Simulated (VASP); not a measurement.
# TaOs3 in VASP: further runs

The runs below take TaOs3 through single point, with PBEsol, r2SCAN.

Everything below comes from runs of VASP 6.6.1. Logs are shortened: lines on timing, memory, paths and dates and some standing lists are left out, and cuts for length are marked.

## 1. The cell of the first run

It takes space group P-6m2 (No. 187, hexagonal). Conventional cell: a = 2.706 Å, b = 2.706 Å, c = 8.684 Å, α = 90.00°, β = 90.00°, γ = 120.00°. Within 3.6 Å of Ta (site symmetry -6m2) lie 6 Ta at 2.71 Å and 6 Os at 2.89 Å. Within 3.3 Å of Os (site symmetry -6m2) lie 12 Os at 2.47 to 2.71 Å. Os (site symmetry 3m) has 9 Os at 2.47 to 2.71 Å and 3 Ta at 2.89 Å within 3.3 Å.

## 2. Single point, PBEsol (strained)

Input file INCAR:

```
PREC = Accurate
ENCUT = 520
EDIFF = 1E-6
ISMEAR = 0
SIGMA = 0.1
LREAL = False
LASPH = True
NELM = 80
ALGO = Fast
ISIF = 2
LWAVE = False
LCHARG = False
GGA = PS
NBANDS = 26
```

Input file KPOINTS:

```
Automatic mesh
0
Gamma
  18 18 6
```

Input file POSCAR:

```
TaOs3
1.0
    2.7057726245      0.0000000000      0.0000000000
   -1.3528863123      2.3432678297      0.0000000000
    0.0000000000      0.0000000000      8.6837973868
Ta Os
1 3
Direct
    0.6666666700      0.3333333300      0.0000000000
    0.6666666700      0.3333333300      0.5000000000
    0.3333333300      0.6666666700      0.2803490636
    0.3333333300      0.6666666700      0.7196509364
```

Potentials or basis: VASP PAW PBE potentials, release 64 (Ta_pv, Os).

On the command line:

```bash
$ cat potpaw_PBE.64/Ta_pv/POTCAR potpaw_PBE.64/Os/POTCAR > POTCAR
$ mpirun -np 1 vasp_std > vasp.out
```

OUTCAR:

```text
PREC = Accurate
   ENCUT = 520
   EDIFF = 1E-6
   ISMEAR = 0
   LREAL = False
   LASPH = True
   NELM = 80
   ISIF = 2
   GGA = PS

 ion  position               nearest neighbor table
   1  0.667  0.333  0.000-   3 2.89   4 2.89   3 2.89   4 2.89   3 2.89   4 2.89
   2  0.667  0.333  0.500-   3 2.47   4 2.47   3 2.47   4 2.47   3 2.47   4 2.47
   3  0.333  0.667  0.280-   2 2.47   2 2.47   2 2.47   1 2.89   1 2.89   1 2.89
   4  0.333  0.667  0.720-   2 2.47   2 2.47   2 2.47   1 2.89   1 2.89   1 2.89

  LATTYP: Found a hexagonal cell.
 ALAT       =     2.7057726245
 C/A-ratio  =     3.2093596144

  Lattice vectors:

 A1 = (   2.7057726245,   0.0000000000,   0.0000000000)
 A2 = (  -1.3528863123,   2.3432678297,   0.0000000000)
 A3 = (   0.0000000000,   0.0000000000,   8.6837973868)

Analysis of symmetry for initial positions (statically):
=====================================================================
 Subroutine PRICEL returns:
 Original cell was already a primitive cell.

 Routine SETGRP: Setting up the symmetry group for a
 hexagonal supercell.

 Subroutine GETGRP returns: Found 12 space group operations
 (whereof 12 operations were pure point group operations)
 out of a pool of 24 trial point group operations.

The static configuration has the point symmetry D_3h.

Analysis of symmetry for dynamics (positions and initial velocities):
=====================================================================
 Subroutine PRICEL returns:
 Original cell was already a primitive cell.

 Routine SETGRP: Setting up the symmetry group for a
 hexagonal supercell.

 Subroutine GETGRP returns: Found 12 space group operations
 (whereof 12 operations were pure point group operations)
 out of a pool of 24 trial point group operations.

The dynamic configuration has the point symmetry D_3h.

 Subroutine INISYM returns: Found 12 space group operations
 (whereof 12 operations are pure point group operations),
 and found     1 'primitive' translations

----------------------------------------------------------------------------------------

                                     Primitive cell

  volume of cell :      55.0583

  direct lattice vectors                    reciprocal lattice vectors
     2.705772624  0.000000000  0.000000000     0.369580205  0.213377231  0.000000000
    -1.352886312  2.343267830  0.000000000     0.000000000  0.426754461  0.000000000
     0.000000000  0.000000000  8.683797387     0.000000000  0.000000000  0.115156994

  length of vectors
     2.705772624  2.705772625  8.683797387     0.426754461  0.426754461  0.115156994

  position of ions in fractional coordinates (direct lattice)
     0.666666670  0.333333330  0.000000000
     0.666666670  0.333333330  0.500000000
     0.333333330  0.666666670  0.280349064
     0.333333330  0.666666670  0.719650936

  ion indices of the primitive-cell ions
   primitive index   ion index
                 1           1
                 2           2
                 3           3
                 4           4

----------------------------------------------------------------------------------------

 KPOINTS: Automatic mesh

Automatic generation of k-mesh.
 Grid dimensions read from file:
 generate k-points for:   18   18    6

 Generating k-lattice:

  Cartesian coordinates                     Fractional coordinates (reciprocal lattice)
     0.020532234  0.011854291  0.000000000     0.055555556 -0.000000000  0.000000000
     0.000000000  0.023708581  0.000000000     0.000000000  0.055555556  0.000000000
     0.000000000  0.000000000  0.019192832     0.000000000  0.000000000  0.166666667

  Length of vectors
     0.023708581  0.023708581  0.019192832

  Shift w.r.t. Gamma in fractional coordinates (k-lattice)
     0.000000000  0.000000000  0.000000000

 Subroutine IBZKPT returns following result:
 ===========================================

 Found    148 irreducible k-points:

 Following reciprocal coordinates:
            Coordinates               Weight
  0.000000  0.000000  0.000000      1.000000
  0.055556  0.000000  0.000000      6.000000
  0.111111  0.000000  0.000000      6.000000
  0.166667  0.000000  0.000000      6.000000
  0.222222  0.000000  0.000000      6.000000
  0.277778  0.000000  0.000000      6.000000
[... 16 lines left out ...]
  0.333333  0.111111  0.000000     12.000000
  0.388889  0.111111  0.000000     12.000000
 [... further k-points ...]
   k-points           NKPTS =    148   k-points in BZ     NKDIM =    148   number of bands    NBANDS=     26
   number of dos      NEDOS =    301   number of ions     NIONS =      4
   total plane-waves  NPLWV =  28000
   dimension x,y,z NGX =    20 NGY =   20 NGZ =   70
   dimension x,y,z NGXF=    40 NGYF=   40 NGZF=  140
   ions per type =               1   3
   NGX,Y,Z   is equivalent  to a cutoff of  12.29, 12.29, 13.40 a.u.
   NGXF,Y,Z  is equivalent  to a cutoff of  24.58, 24.58, 26.80 a.u.
 SYSTEM =  unknown system
[... 64 lines left out ...]
 Fermi energy:         9.3982053166

 k-point     1 :       0.0000    0.0000    0.0000
  band No.  band energies     occupation
      1     -24.7500      2.00000
      2     -23.6201      2.00000
      3     -23.6201      2.00000
      4      -1.9783      2.00000
      5       0.4997      2.00000
      6       0.7178      2.00000
[... 18 lines left out ...]
     25      11.5194      0.00000
     26      14.5465      0.00000

 k-point     2 :       0.0556    0.0000    0.0000
  band No.  band energies     occupation
      1     -24.7406      2.00000
      2     -23.6844      2.00000
      3     -23.6340      2.00000
      4      -1.8449      2.00000
      5       0.6205      2.00000
      6       0.8393      2.00000
[... 18 lines left out ...]
     25      12.1298      0.00000
     26      14.5171      0.00000

 k-point     3 :       0.1111    0.0000    0.0000
  band No.  band energies     occupation
      1     -24.7134      2.00000
      2     -23.8668      2.00000
      3     -23.6738      2.00000
      4      -1.4582      2.00000
      5       0.9602      2.00000
      6       1.1766      2.00000
[... 18 lines left out ...]
     25      12.7554      0.00000
     26      14.4155      0.00000

 k-point     4 :       0.1667    0.0000    0.0000
  band No.  band energies     occupation
      1     -24.6715      2.00000
      2     -24.1382      2.00000
      3     -23.7343      2.00000
      4      -0.8638      2.00000
      5       1.4316      2.00000
      6       1.6229      2.00000
[... 18 lines left out ...]
     25      12.8368      0.00000
     26      14.2992      0.00000

 k-point     5 :       0.2222    0.0000    0.0000
  band No.  band energies     occupation
      1     -24.6197      2.00000
      2     -24.4592      2.00000
      3     -23.8075      2.00000
      4      -0.1552      2.00000
      5       1.8192      2.00000
      6       1.9322      2.00000
[... 18 lines left out ...]
     25      12.7253      0.00000
     26      14.2006      0.00000

 k-point     6 :       0.2778    0.0000    0.0000
  band No.  band energies     occupation
      1     -24.7876      2.00000
      2     -24.5641      2.00000
      3     -23.8843      2.00000
      4       0.4882      2.00000
      5       1.8909      2.00000
      6       1.9028      2.00000
[... 427 lines left out ...]
 k-point    21 :       0.2222    0.1111    0.0000
  band No.  band energies     occupation
      1     -24.8189      2.00000
      2     -24.5470      2.00000
      3     -23.9843      2.00000
      4       0.8485      2.00000
      5       2.1200      2.00000
      6       2.2400      2.00000
[... 18 lines left out ...]
     25      13.7693      0.00000
     26      14.5019      0.00000

 k-point    22 :       0.2778    0.1111    0.0000
  band No.  band energies     occupation
      1     -25.0751      2.00000
      2     -24.4973      2.00000
      3     -24.0770      2.00000
      4       1.2189      2.00000
      5       1.8792      2.00000
      6       2.1614      2.00000
[... 18 lines left out ...]
     25      13.7679      0.00000
     26      15.7022      0.00000

 k-point    23 :       0.3333    0.1111    0.0000
  band No.  band energies     occupation
      1     -25.2786      2.00000
      2     -24.4565      2.00000
      3     -24.1518      2.00000
      4       1.2560      2.00000
      5       1.6238      2.00000
      6       2.0348      2.00000
[... 18 lines left out ...]
     25      13.8347      0.00000
     26      16.6440      0.00000

 k-point    24 :       0.3889    0.1111    0.0000
  band No.  band energies     occupation
      1     -25.4090      2.00000
      2     -24.4297      2.00000
      3     -24.2001      2.00000
      4       1.2008      2.00000
      5       1.4450      2.00000
      6       1.9079      2.00000
[... 18 lines left out ...]
     25      14.2604      0.00000
     26      16.8465      0.00000

 [... further k-points ...]

------------------------ aborting loop because EDIFF is reached ----------------------------------------

  FORCE on cell =-STRESS in cart. coord.  units (eV):
  Direction    XX          YY          ZZ          XY          YZ          ZX
  --------------------------------------------------------------------------------------
  -------------------------------------------------------------------------------------
  Total       12.0070309     12.0070309     22.1577083     -0.0000000      0.0000000      0.0000000
  in kB      349.4003201    349.4003201    644.7814185     -0.0000000      0.0000000      0.0000000
  external PRESSURE =     447.8606863 kB  Pullay stress =       0.0000000 kB

 VOLUME and BASIS-vectors are now :
 -----------------------------------------------------------------------------
  energy-cutoff  :      520.00
  volume of cell :       55.06
      direct lattice vectors                 reciprocal lattice vectors
     2.705772624  0.000000000  0.000000000     0.369580205  0.213377231  0.000000000
    -1.352886312  2.343267830  0.000000000     0.000000000  0.426754461  0.000000000
     0.000000000  0.000000000  8.683797387     0.000000000  0.000000000  0.115156994

 POSITION                                       TOTAL-FORCE (eV/Angst)
 -----------------------------------------------------------------------------------
      1.35289      0.78109      0.00000         0.000000      0.000000      0.000000
      1.35289      0.78109      4.34190         0.000000     -0.000000      0.000000
     -0.00000      1.56218      2.43449        -0.000000      0.000000     -5.161225
     -0.00000      1.56218      6.24930        -0.000000      0.000000      5.161225
 -----------------------------------------------------------------------------------
    total drift:                               -0.000002      0.000001     -0.000000

  FREE ENERGIE OF THE ION-ELECTRON SYSTEM (eV)
  ---------------------------------------------------
  free  energy   TOTEN  =       -48.0098544889 eV

  energy  without entropy=      -47.9991224836  energy(sigma->0) =      -48.00448849
```

Wall time 7.1 min (1 thread of Oxide Virtual Turin-like, shared host); peak memory 0.28 GiB.

What came out:

```yaml
Free_energy: -48.0099 eV
Pressure: 44.8 GPa
Largest_force: 5.161 eV/Å
Band_gap_on_the_k_mesh: zero (an odd number of electrons rules out a gap without spin polarisation)
```

Forces on the atoms (eV/Å):
```
Ta   0.000  0.000  0.000
Os   0.000  0.000  0.000
Os   0.000  0.000 -5.161
Os   0.000  0.000  5.161
```

Stress tensor (GPa, compression positive):
```
34.94  0.00  0.00
 0.00 34.94  0.00
 0.00  0.00 64.48
```

Caveat: the cell differs from its parent crystal (strained); the stress differs along the axes, from 35 to 64 GPa; the PAW data sets were made with another functional, which shifts forces and pressure a little; spin-orbit coupling is left out, which moves the levels of the heavy elements.

## 3. Single point, PBEsol (one atom moved)

Input file INCAR:

```
PREC     = Accurate       # precision mode
ENCUT    = 520            # plane-wave cutoff, eV
EDIFF    = 1E-7           # SCF threshold, eV
ISMEAR   = 0              # smearing method
SIGMA    = 0.1            # smearing width, eV
LREAL    = False          # projectors in reciprocal space
LASPH    = True           # aspherical terms in the spheres
NELM     = 100            # most SCF steps
ALGO     = Fast           # electronic algorithm
ISIF     = 2              # what is computed and relaxed
LWAVE    = False          # write WAVECAR
LCHARG   = True           # write CHGCAR
GGA      = PS             # functional
LELF     = True           # ELF
LVHAR    = True         
NBANDS   = 26             # bands
```

Input file KPOINTS:

```
regular mesh
0
Gamma
  15 15 4
```

Input file POSCAR:

```
TaOs3
1.0
    2.7876457811      0.0000000000      0.0000000000
   -1.3938228906      2.4141720632      0.0000000000
    0.0000000000      0.0000000000      9.0869870000
Ta Os
1 3
Direct
    0.6989519771      0.3333333300      0.0000000000
    0.6666666700      0.3333333300      0.5000000000
    0.3333333300      0.6666666700      0.2647860000
    0.3333333300      0.6666666700      0.7352140000
```

Potentials or basis: VASP PAW PBE potentials, release 64 (Ta_pv, Os).

On the command line:

```bash
$ cat potpaw_PBE.64/Ta_pv/POTCAR potpaw_PBE.64/Os/POTCAR > POTCAR
$ mpirun -np 1 vasp_std > vasp.out
```

It took 21 min on 1 thread of Oxide Virtual Turin-like, shared host; peak memory 0.54 GiB.

It converged, with:

* Free energy: -49.1134 eV
* Pressure: -10.9 GPa
* Largest force: 0.270 eV/Å
* Band gap on the k mesh: zero (an odd number of electrons rules out a gap without spin polarisation)

Forces in eV/Å, atoms in the order of the input:
```
Ta  -0.136 -0.007  0.000
Os   0.026  0.004  0.000
Os   0.055  0.002  0.265
Os   0.055  0.002 -0.265
```

Stress tensor (GPa, compression positive):
```
-11.39   0.18   0.00
  0.18 -11.28   0.00
  0.00   0.00 -10.01
```

Levels at points of the mesh, in eV from the Fermi level:
```csv
k point,band 14,band 15,band 16,band 17,band 18,band 19,band 20,band 21
"(0.00, 0.00, 0.00)",-2.20,-2.20,-1.70,-0.89,-0.83,0.05,0.15,0.17
"(0.00, 0.00, 0.50)",-2.22,-2.20,-1.76,-0.92,-0.84,-0.75,0.49,0.59
```

Caveat: the cell differs from its parent crystal (one atom moved); the cell stands under tension; the PAW data sets were made with another functional, which shifts forces and pressure a little; spin-orbit coupling is left out, which moves the levels of the heavy elements.

## 4. Single point, r2SCAN (strained)

Input file POSCAR:

```
TaOs3
1.0
    2.9258015060      0.0000000000      0.0000000000
   -1.4629007531      2.5338184307      0.0000000000
    0.0000000000      0.0000000000      9.5373380757
Ta Os
1 3
Direct
    0.6666666700      0.3333333300      0.0000000000
    0.6666666700      0.3333333300      0.5000000000
    0.3333333300      0.6666666700      0.2647860000
    0.3333333300      0.6666666700      0.7352140000
```

Input file INCAR.step1:

```
PREC = Accurate ; ENCUT = 520
ISMEAR = 0 ; SIGMA = 0.1
LREAL = F ; LASPH = T
NELM = 100 ; NBANDS = 26
GGA = PE ; ALGO = Normal
EDIFF = 1E-4 ; LWAVE = T
LCHARG = F
```

Input file INCAR.step2:

```
PREC = Accurate ; ENCUT = 520
EDIFF = 1E-6 ; ISMEAR = 0
SIGMA = 0.1 ; LREAL = F
LASPH = T ; NELM = 100
ALGO = Normal ; ISIF = 2
LWAVE = F ; LCHARG = T
METAGGA = R2SCAN ; LMIXTAU = T
LELF = T ; LVHAR = T
NBANDS = 26 ; ISTART = 1
```

Input file KPOINTS:

```
Automatic mesh
0
Gamma
  18 18 6
```

On the command line:

```bash
$ cat potpaw_PBE.64/Ta_pv/POTCAR potpaw_PBE.64/Os/POTCAR > POTCAR
$ cp INCAR.step1 INCAR
$ mpirun -np 1 vasp_std > vasp.out
$ cp INCAR.step2 INCAR
$ mpirun -np 1 vasp_std > vasp.out
```

Run time: 25 min. Hardware: 1 thread of Oxide Virtual Turin-like, shared host; peak memory 0.36 GiB.

It converged, with:

| Item | Value |
| --- | --- |
| Free energy | -205.9404 eV |
| Pressure | -40.3 GPa |
| Largest force | 0.929 eV/Å |
| Band gap on the k mesh | zero (an odd number of electrons rules out a gap without spin polarisation) |

Forces in eV/Å, atoms in the order of the input:
```
Ta   0.000  0.000  0.000
Os   0.000  0.000  0.000
Os   0.000  0.000  0.929
Os   0.000  0.000 -0.929
```

Stress tensor (GPa, compression positive):
```
-39.82   0.00   0.00
  0.00 -39.82   0.00
  0.00   0.00 -41.18
```

Levels at points of the mesh, in eV from the Fermi level:
| k point | band 14 | band 15 | band 16 | band 17 | band 18 | band 19 | band 20 | band 21 |
| --- | --- | --- | --- | --- | --- | --- | --- | --- |
| (0.00, 0.00, 0.00) | -1.82 | -1.82 | -1.40 | -0.74 | -0.74 | 0.09 | 0.13 | 0.13 |
| (0.50, 0.00, 0.00) | -1.01 | -0.75 | 0.12 | 0.65 | 0.77 | 1.48 | 1.90 | 1.92 |
| (0.00, 0.00, 0.50) | -1.83 | -1.83 | -1.80 | -0.73 | -0.73 | -0.61 | 0.45 | 0.45 |
| (0.50, 0.00, 0.50) | -1.05 | -0.55 | 0.38 | 0.61 | 1.13 | 1.45 | 1.91 | 1.92 |

Caveat: the cell differs from its parent crystal (strained); the cell stands under tension; the PAW data sets were made with another functional, which shifts forces and pressure a little; spin-orbit coupling is left out, which moves the levels of the heavy elements.

## 5. Overview

| level | cell | k mesh | gap on the mesh (eV) | pressure (GPa) | largest force (eV/Å) |
| --- | --- | --- | --- | --- | --- |
| PBEsol | a = 2.706, b = 2.706, c = 8.684 Å, angles 90.0, 90.0, 120.0°, 4 atoms, atomic positions A | 18 × 18 × 6 | none | 44.8 | 5.16 |
| PBEsol | a = 2.788, b = 2.788, c = 9.087 Å, angles 90.0, 90.0, 120.0°, 4 atoms, atomic positions B | 15 × 15 × 4 | none | -10.9 | 0.27 |
| r2SCAN | a = 2.926, b = 2.926, c = 9.537 Å, angles 90.0, 90.0, 120.0°, 4 atoms, atomic positions C | 18 × 18 × 6 | none | -40.3 | 0.93 |

Alike in all rows: task single point; potentials or basis VASP PAW PBE potentials, release 64 (Ta_pv, Os); no spin polarisation; cutoff (eV) 520; smearing gaussian 0.1 eV.

Caveats: the PAW data sets were made with another functional, which shifts forces and pressure a little; spin-orbit coupling is left out, which moves the levels of the heavy elements; the cell stands under tension (at least some runs); the stress differs along the axes, from 35 to 64 GPa (at least some runs).

Total energies depend on the potentials used, so only differences within one code and one set of settings carry meaning.
